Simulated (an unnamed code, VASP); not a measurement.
## Cross-check of MgS (Niningerite) between VASP and the unnamed code

Wanted: the spread between two codes on one cell, functional and k mesh. The structure shown is the end of the unnamed-code relaxation below.

Method: plane waves, with VASP 6.6.1 beside it; HSE06, in the unnamed code.

### Step 1. The structure

Symmetry: Fm-3m, No. 225, cubic system. Conventional cell: a = 5.194 Å, b = 5.194 Å, c = 5.194 Å, α = 90.00°, β = 90.00°, γ = 90.00°. Mg has 6 S at 2.60 Å nearest. S has 6 Mg at 2.60 Å nearest. Farther neighbours and most contacts between anions are not listed.

### Step 2. The unnamed code: relaxation, HSE06

The unnamed code runs on its default PAW (the set named soft_2) files.

This run makes the geometry at which the two programs are then compared.

input.yaml

```yaml
crystal:
  lattice:
    - [0.0, 2.60165, 2.60165]
    - [2.60165, 0.0, 2.60165]
    - [2.60165, 2.60165, 0.0]
  atoms:
    - { symbol: Mg, position: [0.0, 0.0, 0.0] }
    - { symbol: S, position: [0.5, 0.5, 0.5] }
kpoints:
  mp_grid: { grid: [6, 6, 6] }
hamiltonian:
  xc: hse06
scf:
  occupations: { method: gaussian, width: 0.02 }
output:
  forces: true
  stress: true
  eigenvalues: true
relax:
  adjacent_minimum: "off"
  f_tol: 0.005
  max_steps: 15
  cell: { stress_tol: 0.03 }
```

Run with:

```sh
dft run input.yaml --threads 4 --pin off --max-ram 8192MiB --backend cpu --events-out ev --progress --plain --runs-dir out
```

Numbers of over 12 decimals in the logs are rounded to 6 here.

Output:

```text
Engine: dft, aarch64-unknown-linux-gnu
Pseudopotentials: kind: paw
Pseudopotential: Mg, paw, valence charge 10, recommended cutoff 420 eV (normal), Mg.paw
Pseudopotential: S, paw, valence charge 6, recommended cutoff 420 eV (normal), S.paw
Functional definition: HSE06
  parameter a = 0.25
  parameter omega = 0.11/bohr
  exchange = pbe_x - a*pbe_x_sr(omega) + a*exact_x_sr(omega)
  correlation = pbe_c
Crystal: 2 atoms, lattice volume = 35.219 Å³
Basis set: ecut = 420 eV, 701 PW (Γ), exchange–correlation on 50×50×50 points (8 copies of the dense FFT grid, shifted against one another)
Bands: 12, of which v1, the nominal top of the filled ones, is band 8 counted from 1 (7 counted from 0)
Symmetry: 48 space group operations
Space group: Fm-3m (ITA 225), of the structure as read, at distance tolerance 3.3e-5 Å
k-points: 16 of 216
Non-local potential: Mg, projectors of the file, l = 0: 3, l = 1: 2, l = 2: 1
Non-local potential: S, projectors of the file, l = 0: 2, l = 1: 2, l = 2: 2
PAW form: soft (Blöchl's): semilocal exchange-correlation on the pseudo side does not see the compensation charge
PAW frozen core: Mg, regenerated for the run's functional, and the local potential with it (the file was generated under x = pbe(κ = 0.804, μ = 0.219515), c = pbe(β = 0.066725))
PAW frozen core: S, regenerated for the run's functional, and the local potential with it (the file was generated under x = pbe(κ = 0.804, μ = 0.219515), c = pbe(β = 0.066725))
PAW one-centre angular grid: Mg, 110 points (default); XC on 96 Gauss nodes
PAW one-centre angular grid: S, 110 points (default); XC on 64 Gauss nodes
Initial density: superposition of atomic densities (neutral atoms: chi_scale 0, normalization atom), corrected by the library's trained network
Initial wavefunctions: pseudopotential atomic-orbital guess
Functional: x = pbe(κ = 0.804, μ = 0.219515), c = pbe(β = 0.066725), warm-up for x = pbe(κ = 0.804, μ = 0.219515) + 0.25 (exact − pbe) at short range (hse, ω = 0.207870 Å⁻¹), c = pbe(β = 0.066725); HSE06 as pw.x's `hse` composes it (authors' and Libxc's form: `xc: wpbeh`)
SCF iter   1: F=—  HF=-2828.741264 eV  |F-HF|=—  |Δ(HF+E_count)|=         —  Δρ=7.79e-4  dr2=3.26e-4  ethr=1.77e-3  ⟨swp⟩=2.2  Hψ=1372  notcnv=0
preconditioner: auto → none  [insulator: Δε(μ)=2.770 eV  Ē_g=11.760 eV  σ=0.020 eV  W_gap=1.00  n_scr=8 (ndim 8)  ℏωp=17.7 eV  f_vac=0.000  D(μ)=0.00/eV (n_scr^D=0)]
iter 2 solved again at ethr=3.25e-8 eV; its pass at ethr=2.04e-6 eV (dr2=5.21e-6 eV) is discarded
SCF iter   2: F=-2828.741015 eV  HF=-2828.740985 eV  |F-HF|=2.94e-5  |Δ(HF+E_count)|=   2.79e-4  Δρ=1.70e-4  dr2=5.18e-6  ethr=3.25e-8  ⟨swp⟩=3.2  Hψ=841  notcnv=0  defer=3
SCF 1 stopped early in 2 iterations: F = -2828.741015 eV  dr2 = 5.18e-6
  greatest PAW one-centre occupation: 1.000 electrons in one spin orbital (limit 2), on the Mg atom at site 0 (counted from 0), in its partial waves of l = 0
Initial density: handed on by an earlier stage of this run
Initial wavefunctions: those handed on with the density
Functional: x = pbe(κ = 0.804, μ = 0.219515) + 0.25 (exact − pbe) at short range (hse, ω = 0.207870 Å⁻¹), c = pbe(β = 0.066725); HSE06 as pw.x's `hse` composes it (authors' and Libxc's form: `xc: wpbeh`)
Exchange kernel: α = 0.2500, screened, ω = 0.2079 Å⁻¹, Wigner–Seitz truncation, v(0) = 1046.0047 eV·Å³, q-mesh 6×6×6, nearest image of the exchange supercell L = 22.08 Å, pair-density grid 15×15×15, without the augmentation charges, whose exchange is taken in its separable form by FFT convolution over the k-point mesh (sized by the pseudopotential files, 24×24×24 at the most), smooth part of the exact exchange by density-matrix convolution
Frozen-core exchange: fock
SCF iter   1: F=—  HF=-2829.767719 eV  |F-HF|=—  |Δ(HF+E_count)|=         —  Δρ=3.98e-3  dr2=2.73e-3  ethr=3.24e-7  ⟨swp⟩=7.3  Hψ=981  notcnv=0
preconditioner: auto → none  [insulator: Δε(μ)=3.773 eV  Ē_g=13.388 eV  σ=0.020 eV  W_gap=1.00  n_scr=8 (ndim 8)  ℏωp=17.7 eV  f_vac=0.000  D(μ)=0.00/eV (n_scr^D=0)]
SCF iter   2: F=—  HF=-2829.766153 eV  |F-HF|=—  |Δ(HF+E_count)|=   1.57e-3  Δρ=1.51e-3  dr2=6.91e-4  ethr=3.24e-7  ⟨swp⟩=4.0  Hψ=486  notcnv=0
SCF iter   3: F=—  HF=-2829.765985 eV  |F-HF|=—  |Δ(HF+E_count)|=   1.67e-4  Δρ=1.83e-4  dr2=2.14e-4  ethr=3.24e-7  ⟨swp⟩=3.0  Hψ=465  notcnv=0
SCF iter   4: F=—  HF=-2829.768125 eV  |F-HF|=—  |Δ(HF+E_count)|=   2.14e-3  Δρ=3.50e-4  dr2=3.22e-5  ethr=4.49e-8  ⟨swp⟩=4.1  Hψ=628  notcnv=0
SCF iter   5: F=—  HF=-2829.768111 eV  |F-HF|=—  |Δ(HF+E_count)|=   1.35e-5  Δρ=5.36e-5  dr2=2.76e-6  ethr=4.49e-8  ⟨swp⟩=3.0  Hψ=447  notcnv=0
SCF iter   6: F=-2829.768130 eV  HF=-2829.768129 eV  |F-HF|=9.04e-7  |Δ(HF+E_count)|=   1.75e-5  Δρ=3.74e-5  dr2=4.82e-7  ethr=5.49e-9  ⟨swp⟩=3.7  Hψ=460  notcnv=0
[...]
SCF iter   4: F=-2829.768319 eV  HF=-2829.768319 eV  |F-HF|=2.99e-9  |Δ(HF+E_count)|=   8.19e-7  Δρ=5.20e-6  dr2=2.15e-8  ethr=4.84e-10  ⟨swp⟩=4.0  Hψ=496  notcnv=0
SCF 8 stopped early in 4 iterations: F = -2829.768319 eV  dr2 = 2.15e-8
hybrid outer 1: dexx = +7.383e-5 eV, tail = 2.05e-7 eV
[...]
relax step   3: F+E_penalty+E_count = -2829.76831864 eV  Δ(F+E_penalty+E_count) = -5.399e-6 eV  max|allowed force component| = 5.391e-30 eV/Å  Δτ_max = 0.0000 Å  P = +0.000 GPa  Ω = 35.040 Å³  energy of the carried Pulay correction = +1.407e-5 eV  (10 SCF iters, accepted)
Exchange kernel: α = 0.2500, screened, ω = 0.2079 Å⁻¹, Wigner–Seitz truncation, v(0) = 1045.9847 eV·Å³, q-mesh 6×6×6, nearest image of the exchange supercell L = 22.04 Å, pair-density grid 15×15×15, without the augmentation charges, whose exchange is taken in its separable form by FFT convolution over the k-point mesh (sized by the pseudopotential files, 24×24×24 at the most), smooth part of the exact exchange by density-matrix convolution
Frozen-core exchange: fock
iter 1 solved again at ethr=1.00e-12 eV; its pass at ethr=1.00e-1 eV (dr2=1.27e-10 eV) is discarded
SCF iter   1: F=—  HF=-2829.768312 eV  |F-HF|=—  |Δ(HF+E_count)|=         —  Δρ=1.84e-6  dr2=1.50e-10  ethr=1.00e-12  ⟨swp⟩=16.4  Hψ=1568  notcnv=4  reapply=2
preconditioner: auto → none  [insulator: Δε(μ)=4.165 eV  Ē_g=13.887 eV  σ=0.020 eV  W_gap=1.00  n_scr=8 (ndim 8)  ℏωp=17.7 eV  f_vac=0.000  D(μ)=0.00/eV (n_scr^D=0)]
SCF iter   2: F=—  HF=-2829.768312 eV  |F-HF|=—  |Δ(HF+E_count)|=  3.85e-10  Δρ=8.90e-7  dr2=4.25e-11  ethr=1.00e-12  ⟨swp⟩=3.0  Hψ=368  notcnv=0
SCF iter   3: F=—  HF=-2829.768312 eV  |F-HF|=—  |Δ(HF+E_count)|=  1.48e-10  Δρ=1.44e-7  dr2=5.52e-11  ethr=1.00e-12  ⟨swp⟩=2.0  Hψ=320  notcnv=0
SCF iter   4: F=—  HF=-2829.768312 eV  |F-HF|=—  |Δ(HF+E_count)|=   1.21e-9  Δρ=2.45e-7  dr2=8.13e-12  ethr=1.00e-12  ⟨swp⟩=5.6  Hψ=588  notcnv=0
SCF iter   5: F=-2829.768312 eV  HF=-2829.768312 eV  |F-HF|=9.09e-13  |Δ(HF+E_count)|=  1.14e-11  Δρ=1.23e-8  dr2=1.89e-13  ethr=1.00e-12  ⟨swp⟩=2.0  Hψ=320  notcnv=0
SCF 11 converged in 5 iterations: F = -2829.768312 eV  dr2 = 1.89e-13
hybrid outer 1: dexx = +1.233e-9 eV, tail = 3.40e-12 eV
Exchange kernel: α = 0.2500, screened, ω = 0.2079 Å⁻¹, Wigner–Seitz truncation, v(0) = 1045.9847 eV·Å³, q-mesh 6×6×6, nearest image of the exchange supercell L = 22.04 Å, pair-density grid 15×15×15, without the augmentation charges, whose exchange is taken in its separable form by FFT convolution over the k-point mesh (sized by the pseudopotential files, 24×24×24 at the most), smooth part of the exact exchange by density-matrix convolution
Frozen-core exchange: fock
SCF iter   1: F=—  HF=-2829.768312 eV  |F-HF|=—  |Δ(HF+E_count)|=         —  Δρ=2.12e-8  dr2=2.06e-13  ethr=1.00e-12  ⟨swp⟩=11.4  Hψ=819  notcnv=0
SCF iter   2: F=-2829.768312 eV  HF=-2829.768312 eV  |F-HF|=0.00e0  |Δ(HF+E_count)|=    0.00e0  Δρ=6.56e-9  dr2=3.18e-15  ethr=1.00e-12  ⟨swp⟩=2.0  Hψ=320  notcnv=0
SCF 12 converged in 2 iterations: F = -2829.768312 eV  dr2 = 3.18e-15
  Residual-converged pass: ⟨swp⟩=3.7  Hψ=469  notcnv=0  max |occ|·‖R‖ = 9.7e-9 eV (tolerance 1.0e-8 eV)  dr2=3.03e-15  dr2_onsite=2.66e-15  max |Δocc| = 0.0e0
hybrid outer 2: dexx = +0.000e0 eV, tail = 2.88e-14 eV, Δε = 1.20e-6 eV (about 1.48e-7 eV left of the loop's levels)
relax step   4: F+E_penalty+E_count = -2829.76831190 eV  Δ(F+E_penalty+E_count) = +6.744e-6 eV  max|allowed force component| = 2.761e-30 eV/Å  Δτ_max = 0.0000 Å  P = -0.000 GPa  Ω = 35.040 Å³  stress off target by 2.68e-4 GPa  SCF on the basis re-selected at this cell (its energy is not comparable with the rows above)  (7 SCF iters)
basis re-selected at this cell: Δ(F+E_penalty+E_count) = +6.744e-6 eV, ΔP = -0.000 GPa vs the last step (what re-selecting the basis moved, of the pressure what is left beyond the Pulay correction that the steps carried, after the strain that the cell walked since its last selection, with what the two solves' SCF thresholds leave and, on support functions, any second-order correction that the steps lacked; it is no m [...]
hybrid SCF converged: 2 outer / 7 inner (+0 warm-up), last move |dexx| = 0.00e0 eV, tail = 2.88e-14 eV
Stability not checked: this state was not tested for a lower state beside it, because the functional holds exact exchange (a hybrid, or Hartree-Fock), whose exchange loop this test does not read (fock_operator; see scf.lower_state_search)
Free energy (F): -2829.768312 eV
Frozen-core exchange: fock
Harris-Foulkes:  -2829.768312 eV  (|F-HF|=0.00e0)
Internal energy: -2829.768312 eV  (E = F + TS)
E sigma→0 (E₀):  -2829.768312 eV
Fermi energy:    7.696615 eV
--- Per-component energies (eV) ---
  E_band       = -373.153900
  E_kinetic    = 185.297160
  E_local      = -1663.205475  (includes V_loc(G=0)·N_el)
  E_nonlocal   = 122.651567
  E_hartree    = 592.572224
  E_xc         = -103.136660
  E_vxc        = -102.413105  (∫ρ·V_xc dr)
  E_exx        = -62.997006  (= α·E_x^exact, valence–valence)
  E_paw        = -855.309338  (= ΣΔE_a)
  E_vpaw       = 25.365517  (= ΣTr[D̂ρ^β])
  E_aug_tail   = -0.000002  (compensation charges beyond the density's cutoff)
  E_ewald      = -1045.512554
  E_core_change = -0.128230  (= ΣΔE_core)
  E_smearing   = -0.000000  (= −TS)
  E_closure    = -0.000000  (closes the sum)
  Σ components = -2829.768312   (vs F -2829.768312, Δ=0.00e0)
--- Forces (eV/Å), atoms counted from 1 ---
  atom   1  Mg    -0.00000000     0.00000000    -0.00000000
  atom   2  S      0.00000000     0.00000000    -0.00000000
  max |Σ_I F_I| component: 5.65e-30 eV/Å
--- Stress (GPa, compression-positive) ---
       -0.000268       0.000000       0.000000
        0.000000      -0.000268      -0.000000
        0.000000      -0.000000      -0.000268
  P = ⅓ Tr σ = -0.0003 GPa (-0.003 kbar)
--- Band table (eV; the first three rows and the last of 16) ---
  k-point 0: bands = [... 4 lower, -8.2036, 5.7888, 5.7888, 5.7888, 10.6582, 14.8737, 14.8737, 14.8737]
  k-point 1: bands = [... 4 lower, -7.9104, 4.0579, 5.6030, 5.6030, 11.7570, 14.6123, 15.1798, 15.1798]
  k-point 2: bands = [... 4 lower, -7.2024, 1.6032, 5.2783, 5.2783, 11.6280, 14.3139, 14.3139, 16.6234]
  k-point 15: bands = [... 4 lower, -6.3032, 1.6668, 2.9650, 3.4116, 11.3099, 13.0571, 16.3085, 16.9178]
--- Relaxed structure (3 steps of the walk, 3 accepted, 1 SCFs on fresh bases) ---
  F+E_penalty+E_count = -2829.76831190 eV   max|allowed force component| = 2.761e-30 eV/Å   (the final SCF, on the basis selected at the relaxed cell)
  cell:  # Å, volume = 35.0401 Å³
    - [0, 2.597239, 2.597239]
    - [2.597239, 0, 2.597239]
    - [2.597239, 2.597239, 0]
  atoms:
    - { symbol: Mg, position: [0, 0, 0] }
    - { symbol: S, position: [0.5, 0.5, 0.5] }
```

Elapsed: 18 s, on 4 threads of Arm Neoverse V1, shared host; peak memory 0.87 GiB.

(Continued in part 2 of 2.)

[Lines on the potential files, build, host, timing and source positions are cut from VASP's logs without a mark.]

[Logs are printed without paths, hosts, clocks, repeated set-up lines and the standing remarks that a program may print on its own settings, such as how far it seeks lower states.]

[Hosts, paths, dates, database ids (printed as entryN), source tags and the programs' standing remarks are cut or masked in the printed files.]

[VASP runs that did not converge can be left out without a line of their own.]
